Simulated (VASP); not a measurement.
# ScHg3 (P6_3/mmc) in VASP: single point with r2SCAN

Aim: the single point of ScHg3 with r2SCAN.

Program: VASP 6.6.1. These are calculated values, not measurements. Logs are shortened: lines on timing, memory, paths and dates and some standing lists are left out, and cuts for length are marked.

## 1. The cell of the first run

The structure is hexagonal, space group P6_3/mmc (No. 194). The conventional cell has a = 6.376 Å, b = 6.376 Å, c = 4.785 Å, α = 90.00°, β = 90.00°, γ = 120.00°. Sc (site symmetry -6m2) has 12 Hg at 3.00 to 3.19 Å within 4.0 Å. Within 4.0 Å of Hg (site symmetry mm2) lie 4 Sc at 3.00 to 3.19 Å and 8 Hg at 3.03 to 3.23 Å.

## 2. Single point, r2SCAN

The input, POSCAR:

```
ScHg3
1.0
    6.3764989778      0.0000000000      0.0000000000
   -3.1882494889      5.5222101019      0.0000000000
    0.0000000000      0.0000000000      4.7845611300
Sc Hg
2 6
Direct
    0.3333333333      0.6666666667      0.2500000000
    0.6666666667      0.3333333333      0.7500000000
    0.8310334364      0.6620668728      0.2500000000
    0.1689665636      0.8310334364      0.7500000000
    0.3379331272      0.1689665636      0.2500000000
    0.1689665636      0.3379331272      0.7500000000
    0.8310334364      0.1689665636      0.2500000000
    0.6620668728      0.8310334364      0.7500000000
```

The input, INCAR.step1:

```
PREC = Accurate ; ENCUT = 520
ISMEAR = -1 ; SIGMA = 0.1
LREAL = F ; LASPH = T
NELM = 60 ; NBANDS = 57
GGA = PE ; ALGO = Normal
EDIFF = 1E-4 ; LWAVE = T
LCHARG = F
```

The input, INCAR.step2:

```
PREC = Accurate ; ENCUT = 520
EDIFF = 1E-7 ; ISMEAR = -1
SIGMA = 0.1 ; LREAL = F
LASPH = T ; NELM = 60
ALGO = Normal ; ISIF = 2
LWAVE = F ; LCHARG = F
METAGGA = R2SCAN ; LMIXTAU = T
NBANDS = 57 ; ISTART = 1
```

The input, KPOINTS:

```
regular mesh
0
Gamma
  6 6 7
```

Potentials or basis: VASP PAW PBE potentials, release 64 (Sc_sv, Hg).

Command:

```bash
$ cat potpaw_PBE.64/Sc_sv/POTCAR potpaw_PBE.64/Hg/POTCAR > POTCAR
$ cp INCAR.step1 INCAR
$ mpirun -np 1 vasp_std > vasp.out
$ cp INCAR.step2 INCAR
$ mpirun -np 1 vasp_std > vasp.out
```

OUTCAR:

```text
PREC = Accurate
   ENCUT = 520
   EDIFF = 1E-7
   ISMEAR = -1
   LREAL = F
   LASPH = T
   NELM = 60
   ISIF = 2
   METAGGA = R2SCAN
   ISTART = 1

 ion  position               nearest neighbor table
   1  0.333  0.667  0.250-   4 3.00   4 3.00   6 3.00   6 3.00   8 3.00   8 3.00   5 3.19   3 3.19
                             7 3.19   7 3.19   5 3.19   3 3.19
   2  0.667  0.333  0.750-   7 3.00   7 3.00   3 3.00   3 3.00   5 3.00   5 3.00   8 3.19   6 3.19
                             4 3.19   4 3.19   8 3.19   6 3.19
   3  0.831  0.662  0.250-   2 3.00   2 3.00   8 3.03   4 3.03   4 3.03   8 3.03   5 3.14   7 3.14
                             1 3.19   1 3.19   7 3.23   5 3.23
   4  0.169  0.831  0.750-   1 3.00   1 3.00   5 3.03   5 3.03   3 3.03   3 3.03   6 3.14   8 3.14
                             2 3.19   2 3.19   6 3.23   8 3.23
   5  0.338  0.169  0.250-   2 3.00   2 3.00   4 3.03   4 3.03   6 3.03   6 3.03   3 3.14   7 3.14
                             1 3.19   1 3.19   3 3.23   7 3.23
   6  0.169  0.338  0.750-   1 3.00   1 3.00   7 3.03   5 3.03   5 3.03   7 3.03   8 3.14   4 3.14
                             2 3.19   2 3.19   4 3.23   8 3.23
   7  0.831  0.169  0.250-   2 3.00   2 3.00   8 3.03   8 3.03   6 3.03   6 3.03   3 3.14   5 3.14
                             1 3.19   1 3.19   3 3.23   5 3.23
   8  0.662  0.831  0.750-   1 3.00   1 3.00   7 3.03   7 3.03   3 3.03   3 3.03   6 3.14   4 3.14
                             2 3.19   2 3.19   6 3.23   4 3.23

  LATTYP: Found a hexagonal cell.
 ALAT       =     6.3764989778
 C/A-ratio  =     0.7503429620

  Lattice vectors:

 A1 = (   6.3764989778,   0.0000000000,   0.0000000000)
 A2 = (  -3.1882494889,   5.5222101019,   0.0000000000)
 A3 = (   0.0000000000,   0.0000000000,   4.7845611300)

Analysis of symmetry for initial positions (statically):
=====================================================================
 Subroutine PRICEL returns:
 Original cell was already a primitive cell.

 Routine SETGRP: Setting up the symmetry group for a
 hexagonal supercell.

 Subroutine GETGRP returns: Found 24 space group operations
 (whereof 12 operations were pure point group operations)
 out of a pool of 24 trial point group operations.

The static configuration has the point symmetry D_3d.
 The point group associated with its full space group is D_6h.

Analysis of symmetry for dynamics (positions and initial velocities):
=====================================================================
 Subroutine PRICEL returns:
 Original cell was already a primitive cell.
[... 127 lines left out ...]
   ISIF   =      2    stress and relaxation
   ISYM   =      2    0-nonsym 1-usesym 2-fastsym
   POTIM  = 0.5000    time-step for ionic-motion
   TEBEG  =    0.0;   TEEND  =   0.0 temperature during run
   PSTRESS=    0.0 pullay stress
   NELECT =      94.0000    total number of electrons
   NUPDOWN=      -1.0000    fix difference up-down
   EMIN   =  10.00;   EMAX   =-10.00  energy-range for DOS
   EFERMI =   0.00;   METHOD = LEGACY
   ISMEAR =    -1;   SIGMA  =   0.10  broadening in eV -4-tet -1-fermi 0-gaus
   EFERMI_NEDOS =   21; number of points for ismear=-14 and -15
   IALGO  =     38    algorithm
   IMIX   =      4    mixing-type and parameters
     AMIX     =   0.40;   BMIX     =  1.00
     AMIX_MAG =   1.60;   BMIX_MAG =  1.00
  volume/ion in A,a.u.               =      21.06       142.12
  Fermi-wavevector in a.u.,A,eV,Ry     =   1.347737  2.546853 24.713538  1.816394
  Thomas-Fermi vector in A             =   2.475463
   LORBIT       =      0    0 simple, 1 ext, 2 COOP (PROOUT), +10 PAW based schemes
   METAGGA = R2SCAN    functional components
   LHFCALC =     F    Hartree Fock is set to
   AEXX    =    0.0000 exact exchange contribution
   IVDW    =     0    specifies the selected vdW correction
   LEPSILON=     F    determine dielectric tensor
   LRPA    =     F    only Hartree local field effects (RPA)
 non-spin polarized calculation
  energy-cutoff  :      520.00
  volume of cell :      168.48
 maximum number of plane-waves:      4571
 NGX is ok and might be reduce to    48
   NGX = 23   NGY = 23   NGZ = 17

 number of electron      94.0000005 magnetization

 Free energy of the ion-electron system (eV)
  ---------------------------------------------------
  ext. energy  EPLUGINS =         0.00000000
  ---------------------------------------------------
  free energy    TOTEN  =      -321.12195651 eV

  energy without entropy =     -320.98693901  energy(sigma->0) =     -321.05444776

 E-fermi :   4.3033     XC(G=0): -12.0804

 val. band max:        4.2902822254   @ k =   0.3333   0.1667   0.2857
 cond. band min:       4.3156082383   @ k =   0.5000   0.0000   0.2857
 fundamental gap:      0.0253260130
 Fermi energy:         4.3032521046

 k-point     1 :       0.0000    0.0000    0.0000
  band No.  band energies     occupation
      1     -48.2031      2.00000
      2     -48.2022      2.00000
      3     -25.9150      2.00000
      4     -25.9082      2.00000
      5     -25.8518      2.00000
      6     -25.8517      2.00000
[... 1429 lines left out ...]
     56       6.5228      0.00000
     57       7.1802      0.00000

 [... further k-points ...]

------------------------ aborting loop because EDIFF is reached ----------------------------------------

  FORCE on cell =-STRESS in cart. coord.  units (eV):
  Direction    XX          YY          ZZ          XY          YZ          ZX
  --------------------------------------------------------------------------------------
  -------------------------------------------------------------------------------------
  Total        2.1486772      2.1486772      2.4934669      0.0000000     -0.0000000     -0.0000000
  in kB       20.4335785     20.4335785     23.7124739      0.0000000     -0.0000000     -0.0000000
  external PRESSURE =      21.5265436 kB  Pullay stress =       0.0000000 kB

 VOLUME and BASIS-vectors are now :
 -----------------------------------------------------------------------------
  energy-cutoff  :      520.00
  volume of cell :      168.48
      direct lattice vectors                 reciprocal lattice vectors
     6.376498978  0.000000000  0.000000000     0.156825870  0.090543458  0.000000000
    -3.188249489  5.522210102  0.000000000     0.000000000  0.181086917  0.000000000
     0.000000000  0.000000000  4.784561130     0.000000000  0.000000000  0.209005585

 POSITION                                       TOTAL-FORCE (eV/Angst)
 -----------------------------------------------------------------------------------
     -0.00000      3.68147      1.19614        -0.000000      0.000000      0.000000
      3.18825      1.84074      3.58842        -0.000000     -0.000000      0.000000
      3.18825      3.65607      1.19614        -0.000000     -0.015229      0.000000
     -1.57213      4.58914      3.58842         0.013189     -0.007615      0.000000
      1.61612      0.93307      1.19614         0.013189      0.007615     -0.000000
      0.00000      1.86614      3.58842        -0.000000      0.015229     -0.000000
      4.76038      0.93307      1.19614        -0.013189      0.007615     -0.000000
      1.57213      4.58914      3.58842        -0.013189     -0.007615      0.000000
 -----------------------------------------------------------------------------------
    total drift:                               -0.000001      0.000000     -0.000000

  FREE ENERGIE OF THE ION-ELECTRON SYSTEM (eV)
  ---------------------------------------------------
  free  energy   TOTEN  =      -321.1219565145 eV

  energy  without entropy=     -320.9869390084  energy(sigma->0) =     -321.05444776
```

Wall time 12 min (1 thread of Intel Xeon 6975P-C (Granite Rapids), shared host); peak memory 0.42 GiB.

What came out:

```yaml
Free_energy: -321.1220 eV
Pressure: 2.2 GPa
Largest_force: 0.015 eV/Å
Band_gap_on_the_k_mesh: zero (bands 47 and 48 overlap by 2.04 eV)
```

Forces on the atoms (eV/Å):
```
Sc   0.000  0.000  0.000
Sc   0.000  0.000  0.000
Hg   0.000 -0.015  0.000
Hg   0.013 -0.008  0.000
Hg   0.013  0.008  0.000
Hg   0.000  0.015  0.000
Hg  -0.013  0.008  0.000
Hg  -0.013 -0.008  0.000
```

Levels at points of the mesh, in eV from the Fermi level:
```csv
k point,band 43,band 44,band 45,band 46,band 47,band 48,band 49,band 50,band 51,band 52
"(0.00, 0.00, 0.00)",-3.25,-3.25,-2.72,-1.42,0.75,0.75,1.07,1.07,1.59,1.91
"(0.50, 0.00, 0.00)",-1.11,-1.11,-0.83,-0.39,-0.31,0.23,0.58,0.93,1.51,1.77
```

Caveat: the PAW data sets were made with another functional, which shifts forces and pressure a little; spin-orbit coupling is left out, which moves the levels of the heavy elements.

The gap in the log of VASP goes by the Fermi energy; the results here count the filled bands.